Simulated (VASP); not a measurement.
# TiOs in VASP: reference runs

How does TiOs come out in PBE? The cell is run as given.

Program: VASP 6.6.1. These are calculated values, not measurements. Logs are shortened: lines on timing, memory, paths and dates and some standing lists are left out, and cuts for length are marked.

## 1. The undisturbed slab

The cell holds a slab with vacuum, 12 atoms: a = 3.080 Å, b = 4.356 Å, c = 25.889 Å, α = 90.00°, β = 90.00°, γ = 90.00°.

## 2. Single point, PBE (the (1 1 0) slab of TiOs, cut from the database cell, not relaxed)

File INCAR:

```
SYSTEM = TiOs
PREC = Accurate
ENCUT = 520
EDIFF = 1E-7
ISMEAR = -1
SIGMA = 0.05
LREAL = .FALSE.
LASPH = .TRUE.
NELM = 60
ALGO = Normal
ISIF = 2
LWAVE = .FALSE.
LCHARG = .FALSE.
LDIPOL = .TRUE.
IDIPOL = 3
DIPOL = 0.5 0.5 0.500
GGA = PE
NBANDS = 72
```

File KPOINTS:

```
Automatic mesh
0
G
  9 6 1
  0 0 0
```

File POSCAR:

```
TiOs
1.0
    3.0800000000      0.0000000000      0.0000000000
    0.0000000000      4.3557777721      0.0000000000
    0.0000000000      0.0000000000     25.8894444303
Ti Os
6 6
Direct
    0.5000000000      0.0000000000      0.2896933544
    0.5000000000      0.5000000000      0.3738160126
    0.5000000000      0.0000000000      0.4579386709
    0.5000000000      0.5000000000      0.5420613291
    0.5000000000      0.0000000000      0.6261839874
    0.5000000000      0.5000000000      0.7103066456
    0.0000000000      0.5000000000      0.2896933544
    0.0000000000      0.0000000000      0.3738160126
    0.0000000000      0.5000000000      0.4579386709
    0.0000000000      0.0000000000      0.5420613291
    0.0000000000      0.5000000000      0.6261839874
    0.0000000000      0.0000000000      0.7103066456
```

Potentials or basis: VASP PAW PBE potentials, release 64 (Ti_sv, Os).

Run with:

```bash
$ cat potpaw_PBE.64/Ti_sv/POTCAR potpaw_PBE.64/Os/POTCAR > POTCAR
$ mpirun -np 1 vasp_std > vasp.out
```

OUTCAR:

```text
SYSTEM = TiOs
   PREC = Accurate
   ENCUT = 520
   EDIFF = 1E-7
   ISMEAR = -1
   LREAL = .FALSE.
   LASPH = .TRUE.
   NELM = 60
   ISIF = 2
   GGA = PE

 ion  position               nearest neighbor table
   1  0.500  0.000  0.290-   8 2.67   8 2.67   7 2.67   7 2.67   7 2.67   7 2.67
   2  0.500  0.500  0.374-   7 2.67   7 2.67   8 2.67   8 2.67   8 2.67   8 2.67   9 2.67   9 2.67

   3  0.500  0.000  0.458-  10 2.67  10 2.67   9 2.67   9 2.67   9 2.67   9 2.67   8 2.67   8 2.67

   4  0.500  0.500  0.542-   9 2.67   9 2.67  10 2.67  10 2.67  10 2.67  10 2.67  11 2.67  11 2.67

   5  0.500  0.000  0.626-  12 2.67  12 2.67  11 2.67  11 2.67  11 2.67  11 2.67  10 2.67  10 2.67

   6  0.500  0.500  0.710-  11 2.67  11 2.67  12 2.67  12 2.67  12 2.67  12 2.67
   7  0.000  0.500  0.290-   2 2.67   2 2.67   1 2.67   1 2.67   1 2.67   1 2.67   8 3.08   8 3.08

   8  0.000  0.000  0.374-   1 2.67   1 2.67   2 2.67   2 2.67   2 2.67   2 2.67   3 2.67   3 2.67
                             7 3.08   7 3.08   9 3.08   9 3.08
   9  0.000  0.500  0.458-   4 2.67   4 2.67   3 2.67   3 2.67   3 2.67   3 2.67   2 2.67   2 2.67
                            10 3.08  10 3.08   8 3.08   8 3.08
  10  0.000  0.000  0.542-   3 2.67   3 2.67   4 2.67   4 2.67   4 2.67   4 2.67   5 2.67   5 2.67
                             9 3.08   9 3.08  11 3.08  11 3.08
  11  0.000  0.500  0.626-   6 2.67   6 2.67   5 2.67   5 2.67   5 2.67   5 2.67   4 2.67   4 2.67
                            12 3.08  12 3.08  10 3.08  10 3.08
  12  0.000  0.000  0.710-   5 2.67   5 2.67   6 2.67   6 2.67   6 2.67   6 2.67  11 3.08  11 3.08

  LATTYP: Found a simple orthorhombic cell.
 ALAT       =     3.0800000000
 B/A-ratio  =     1.4142135624
 C/A-ratio  =     8.4056637761

  Lattice vectors:

 A1 = (   3.0800000000,   0.0000000000,   0.0000000000)
 A2 = (   0.0000000000,   4.3557777721,   0.0000000000)
 A3 = (   0.0000000000,   0.0000000000,  25.8894444303)

Analysis of symmetry for initial positions (statically):
=====================================================================
 Subroutine PRICEL returns:
 Original cell was already a primitive cell.

 Routine SETGRP: Setting up the symmetry group for a
 simple orthorhombic supercell.

 Subroutine GETGRP returns: Found  8 space group operations
 (whereof  4 operations were pure point group operations)
 out of a pool of  8 trial point group operations.

The static configuration has the point symmetry C_2v.
 The point group associated with its full space group is D_2h.

Analysis of symmetry for dynamics (positions and initial velocities):
=====================================================================
 Subroutine PRICEL returns:
 Original cell was already a primitive cell.

 Routine SETGRP: Setting up the symmetry group for a
 simple orthorhombic supercell.

 Subroutine GETGRP returns: Found  8 space group operations
 (whereof  4 operations were pure point group operations)
 out of a pool of  8 trial point group operations.

The dynamic configuration has the point symmetry C_2v.
 The point group associated with its full space group is D_2h.

 Subroutine INISYM returns: Found  8 space group operations
 (whereof  4 operations are pure point group operations),
 and found     1 'primitive' translations

----------------------------------------------------------------------------------------

                                     Primitive cell

  volume of cell :     347.3275

  direct lattice vectors                    reciprocal lattice vectors
     3.080000000  0.000000000  0.000000000     0.324675325  0.000000000  0.000000000
     0.000000000  4.355777772  0.000000000     0.000000000  0.229580124  0.000000000
     0.000000000  0.000000000 25.889444430     0.000000000  0.000000000  0.038625781

  length of vectors
     3.080000000  4.355777772 25.889444430     0.324675325  0.229580124  0.038625781

  position of ions in fractional coordinates (direct lattice)
     0.500000000  0.000000000  0.289693354
     0.500000000  0.500000000  0.373816013
     0.500000000  0.000000000  0.457938671
     0.500000000  0.500000000  0.542061329
     0.500000000  0.000000000  0.626183987
     0.500000000  0.500000000  0.710306646
     0.000000000  0.500000000  0.289693354
     0.000000000  0.000000000  0.373816013
     0.000000000  0.500000000  0.457938671
     0.000000000  0.000000000  0.542061329
     0.000000000  0.500000000  0.626183987
     0.000000000  0.000000000  0.710306646

  ion indices of the primitive-cell ions
   primitive index   ion index
                 1           1
                 2           2
                 3           3
                 4           4
                 5           5
                 6           6
                 7           7
                 8           8
                 9           9
                10          10
                11          11
                12          12

----------------------------------------------------------------------------------------

 KPOINTS: Automatic mesh

Automatic generation of k-mesh.
 Grid dimensions read from file:
 generate k-points for:    9    6    1

 Generating k-lattice:

  Cartesian coordinates                     Fractional coordinates (reciprocal lattice)
     0.036075036  0.000000000  0.000000000     0.111111111  0.000000000  0.000000000
     0.000000000  0.038263354  0.000000000     0.000000000  0.166666667  0.000000000
     0.000000000  0.000000000  0.038625781     0.000000000  0.000000000  1.000000000

  Length of vectors
     0.036075036  0.038263354  0.038625781

  Shift w.r.t. Gamma in fractional coordinates (k-lattice)
     0.000000000  0.000000000  0.000000000

 Subroutine IBZKPT returns following result:
 ===========================================

 Found     20 irreducible k-points:

 Following reciprocal coordinates:
            Coordinates               Weight
  0.000000  0.000000  0.000000      1.000000
  0.111111  0.000000  0.000000      2.000000
  0.222222  0.000000  0.000000      2.000000
  0.333333  0.000000  0.000000      2.000000
  0.444444  0.000000  0.000000      2.000000
  0.000000  0.166667  0.000000      2.000000
[... 12 lines left out ...]
  0.333333  0.500000  0.000000      2.000000
  0.444444  0.500000  0.000000      2.000000
   k-points           NKPTS =     20   k-points in BZ     NKDIM =     20   number of bands    NBANDS=     72
   number of dos      NEDOS =    301   number of ions     NIONS =     12
   total plane-waves  NPLWV = 150528
   dimension x,y,z NGX =    24 NGY =   32 NGZ =  196
   dimension x,y,z NGXF=    48 NGYF=   64 NGZF=  392
   ions per type =               6   6
   NGX,Y,Z   is equivalent  to a cutoff of  12.95, 12.21, 12.59 a.u.
   NGXF,Y,Z  is equivalent  to a cutoff of  25.91, 24.43, 25.17 a.u.
 SYSTEM =  TiOs
   PREC   = accura    normal or accurate (medium, high low for compatibility)
   ISTART =      0    job   : 0-new  1-cont  2-samecut
   ICHARG =      2    charge: 1-file 2-atom 10-const
   ISPIN  =      1    spin polarized calculation?
   LNONCOLLINEAR =      F non collinear calculations
   LSORBIT =      F    spin-orbit coupling
   LASPH  =      T    aspherical Exc in radial PAW
   ENCUT  =  520.0 eV  38.22 Ry    6.18 a.u.   5.73  8.10 48.14*2*pi/ulx,y,z
   NELM   =     60;   NELMIN=  2; NELMDL= -5     # of ELM steps
   EDIFF  = 0.1E-06   stopping-criterion for ELM
   LREAL  =      F    real-space projection
   EDIFFG = 0.1E-05   stopping-criterion for IOM
   NSW    =      0    number of steps for IOM
   IBRION =     -1    ionic relax: 0-MD 1-quasi-New 2-CG
   NFREE  =      0    steps in history (QN), initial steepest desc. (CG)
   ISIF   =      2    stress and relaxation
   ISYM   =      2    0-nonsym 1-usesym 2-fastsym
   POTIM  = 0.5000    time-step for ionic-motion
   TEBEG  =    0.0;   TEEND  =   0.0 temperature during run
   PSTRESS=    0.0 pullay stress
   NELECT =     120.0000    total number of electrons
   NUPDOWN=      -1.0000    fix difference up-down
   EMIN   =  10.00;   EMAX   =-10.00  energy-range for DOS
   EFERMI =   0.00;   METHOD = LEGACY
   ISMEAR =    -1;   SIGMA  =   0.05  broadening in eV -4-tet -1-fermi 0-gaus
   EFERMI_NEDOS =   21; number of points for ismear=-14 and -15
   IALGO  =     38    algorithm
   IMIX   =      4    mixing-type and parameters
     AMIX     =   0.40;   BMIX     =  1.00
     AMIX_MAG =   1.60;   BMIX_MAG =  1.00
  volume/ion in A,a.u.               =      28.94       195.32
  Fermi-wavevector in a.u.,A,eV,Ry     =   1.148741  2.170806 17.954334  1.319606
  Thomas-Fermi vector in A             =   2.285415
   LORBIT       =      0    0 simple, 1 ext, 2 COOP (PROOUT), +10 PAW based schemes
   GGA     = PE    functional components
   LHFCALC =     F    Hartree Fock is set to
   AEXX    =    0.0000 exact exchange contribution
   IVDW    =     0    specifies the selected vdW correction
   LEPSILON=     F    determine dielectric tensor
   LRPA    =     F    only Hartree local field effects (RPA)
 non-spin polarized calculation
  energy-cutoff  :      520.00
  volume of cell :      347.33
 maximum number of plane-waves:      9460
 NGX is ok and might be reduce to    24
   NGX = 11   NGY = 17   NGZ = 97

 dipolmoment           0.000000      0.000000      0.000000 electrons x Angstroem

 number of electron     120.0000048 magnetization

 dipolmoment           0.000000      0.000000     -0.000000 electrons x Angstroem

 Free energy of the ion-electron system (eV)
  ---------------------------------------------------
  ext. energy  EPLUGINS =         0.00000000
  ---------------------------------------------------
  free energy    TOTEN  =      -118.13212788 eV

  energy without entropy =     -118.08175485  energy(sigma->0) =     -118.10694137

 E-fermi :   2.3994     XC(G=0):  -7.4211

 val. band max:        2.3971282508   @ k =   0.2222   0.0000   0.0000
 cond. band min:       2.4140913274   @ k =   0.0000   0.3333   0.0000
 fundamental gap:      0.0169630766
 Fermi energy:         2.3993643303

 k-point     1 :       0.0000    0.0000    0.0000
  band No.  band energies     occupation
      1     -54.7017      2.00000
      2     -54.6805      2.00000
      3     -54.6324      2.00000
      4     -54.6323      2.00000
      5     -54.6032      2.00000
      6     -54.6031      2.00000
[... 64 lines left out ...]
     71       4.1134      0.00000
     72       4.1902      0.00000

 k-point     2 :       0.1111    0.0000    0.0000
  band No.  band energies     occupation
      1     -54.6989      2.00000
      2     -54.6780      2.00000
      3     -54.6298      2.00000
      4     -54.6297      2.00000
      5     -54.6008      2.00000
      6     -54.6007      2.00000
[... 64 lines left out ...]
     71       4.1612      0.00000
     72       4.1952      0.00000

 k-point     3 :       0.2222    0.0000    0.0000
  band No.  band energies     occupation
      1     -54.6920      2.00000
      2     -54.6719      2.00000
      3     -54.6233      2.00000
      4     -54.6232      2.00000
      5     -54.5947      2.00000
      6     -54.5946      2.00000
[... 1264 lines left out ...]
     71       4.1571      0.00000
     72       4.1572      0.00000

 k-point    20 :       0.4444    0.5000    0.0000
  band No.  band energies     occupation
      1     -54.6694      2.00000
      2     -54.6694      2.00000
      3     -54.6084      2.00000
      4     -54.6084      2.00000
      5     -54.5888      2.00000
      6     -54.5888      2.00000
[... 64 lines left out ...]
     71       4.3398      0.00000
     72       4.3403      0.00000

------------------------ aborting loop because EDIFF is reached ----------------------------------------

 vacuum level on the upper side and lower side of the slab       (xc-potential included)        -0.128        -0.128

  FORCE on cell =-STRESS in cart. coord.  units (eV):
  Direction    XX          YY          ZZ          XY          YZ          ZX
  --------------------------------------------------------------------------------------
  -------------------------------------------------------------------------------------
  Total       -3.6383405     -2.7424632     -1.6084354      0.0000000      0.0000000      0.0000000
  in kB      -16.7831998    -12.6506320     -7.4195067      0.0000000      0.0000000      0.0000000
  external PRESSURE =     -12.2844462 kB  Pullay stress =       0.0000000 kB

 VOLUME and BASIS-vectors are now :
 -----------------------------------------------------------------------------
  energy-cutoff  :      520.00
  volume of cell :      347.33
      direct lattice vectors                 reciprocal lattice vectors
     3.080000000  0.000000000  0.000000000     0.324675325  0.000000000  0.000000000
     0.000000000  4.355777772  0.000000000     0.000000000  0.229580124  0.000000000
     0.000000000  0.000000000 25.889444430     0.000000000  0.000000000  0.038625781

 POSITION                                       TOTAL-FORCE (eV/Angst)
 -----------------------------------------------------------------------------------
      1.54000      0.00000      7.50000         0.000000      0.000000     -0.584265
      1.54000      2.17789      9.67789         0.000000      0.000000     -1.049107
      1.54000      0.00000     11.85578         0.000000      0.000000      0.004440
      1.54000      2.17789     14.03367         0.000000      0.000000     -0.004440
      1.54000      0.00000     16.21156         0.000000      0.000000      1.049107
      1.54000      2.17789     18.38944         0.000000      0.000000      0.584265
      0.00000      2.17789      7.50000         0.000000      0.000000      1.328804
      0.00000      0.00000      9.67789         0.000000      0.000000      0.004827
      0.00000      2.17789     11.85578         0.000000      0.000000      0.091260
      0.00000      0.00000     14.03367         0.000000      0.000000     -0.091260
      0.00000      2.17789     16.21156         0.000000      0.000000     -0.004827
      0.00000      0.00000     18.38944         0.000000      0.000000     -1.328804
 -----------------------------------------------------------------------------------
    total drift:                                0.000000     -0.000000     -0.000000

  FREE ENERGIE OF THE ION-ELECTRON SYSTEM (eV)
  ---------------------------------------------------
  free  energy   TOTEN  =      -118.1321278824 eV

  energy  without entropy=     -118.0817548535  energy(sigma->0) =     -118.10694137

 vacuum level on the upper side and lower side of the slab         7.213         7.213
```

Run time: 17 min. Hardware: 1 thread of Intel Xeon Platinum 8488C (Sapphire Rapids), shared host; peak memory 0.61 GiB.

What came out:

* Free energy: -118.1321 eV
* Largest force: 1.329 eV/Å
* Band gap on the k mesh: none (metal or under the smearing width)

Forces in eV/Å, atoms in the order of the input:
```
Ti   0.000  0.000 -0.584
Ti   0.000  0.000 -1.049
Ti   0.000  0.000  0.004
Ti   0.000  0.000 -0.004
Ti   0.000  0.000  1.049
Ti   0.000  0.000  0.584
Os   0.000  0.000  1.329
Os   0.000  0.000  0.005
Os   0.000  0.000  0.091
Os   0.000  0.000 -0.091
Os   0.000  0.000 -0.005
Os   0.000  0.000 -1.329
```

Spin-orbit coupling is left out, which matters for the levels of Os.
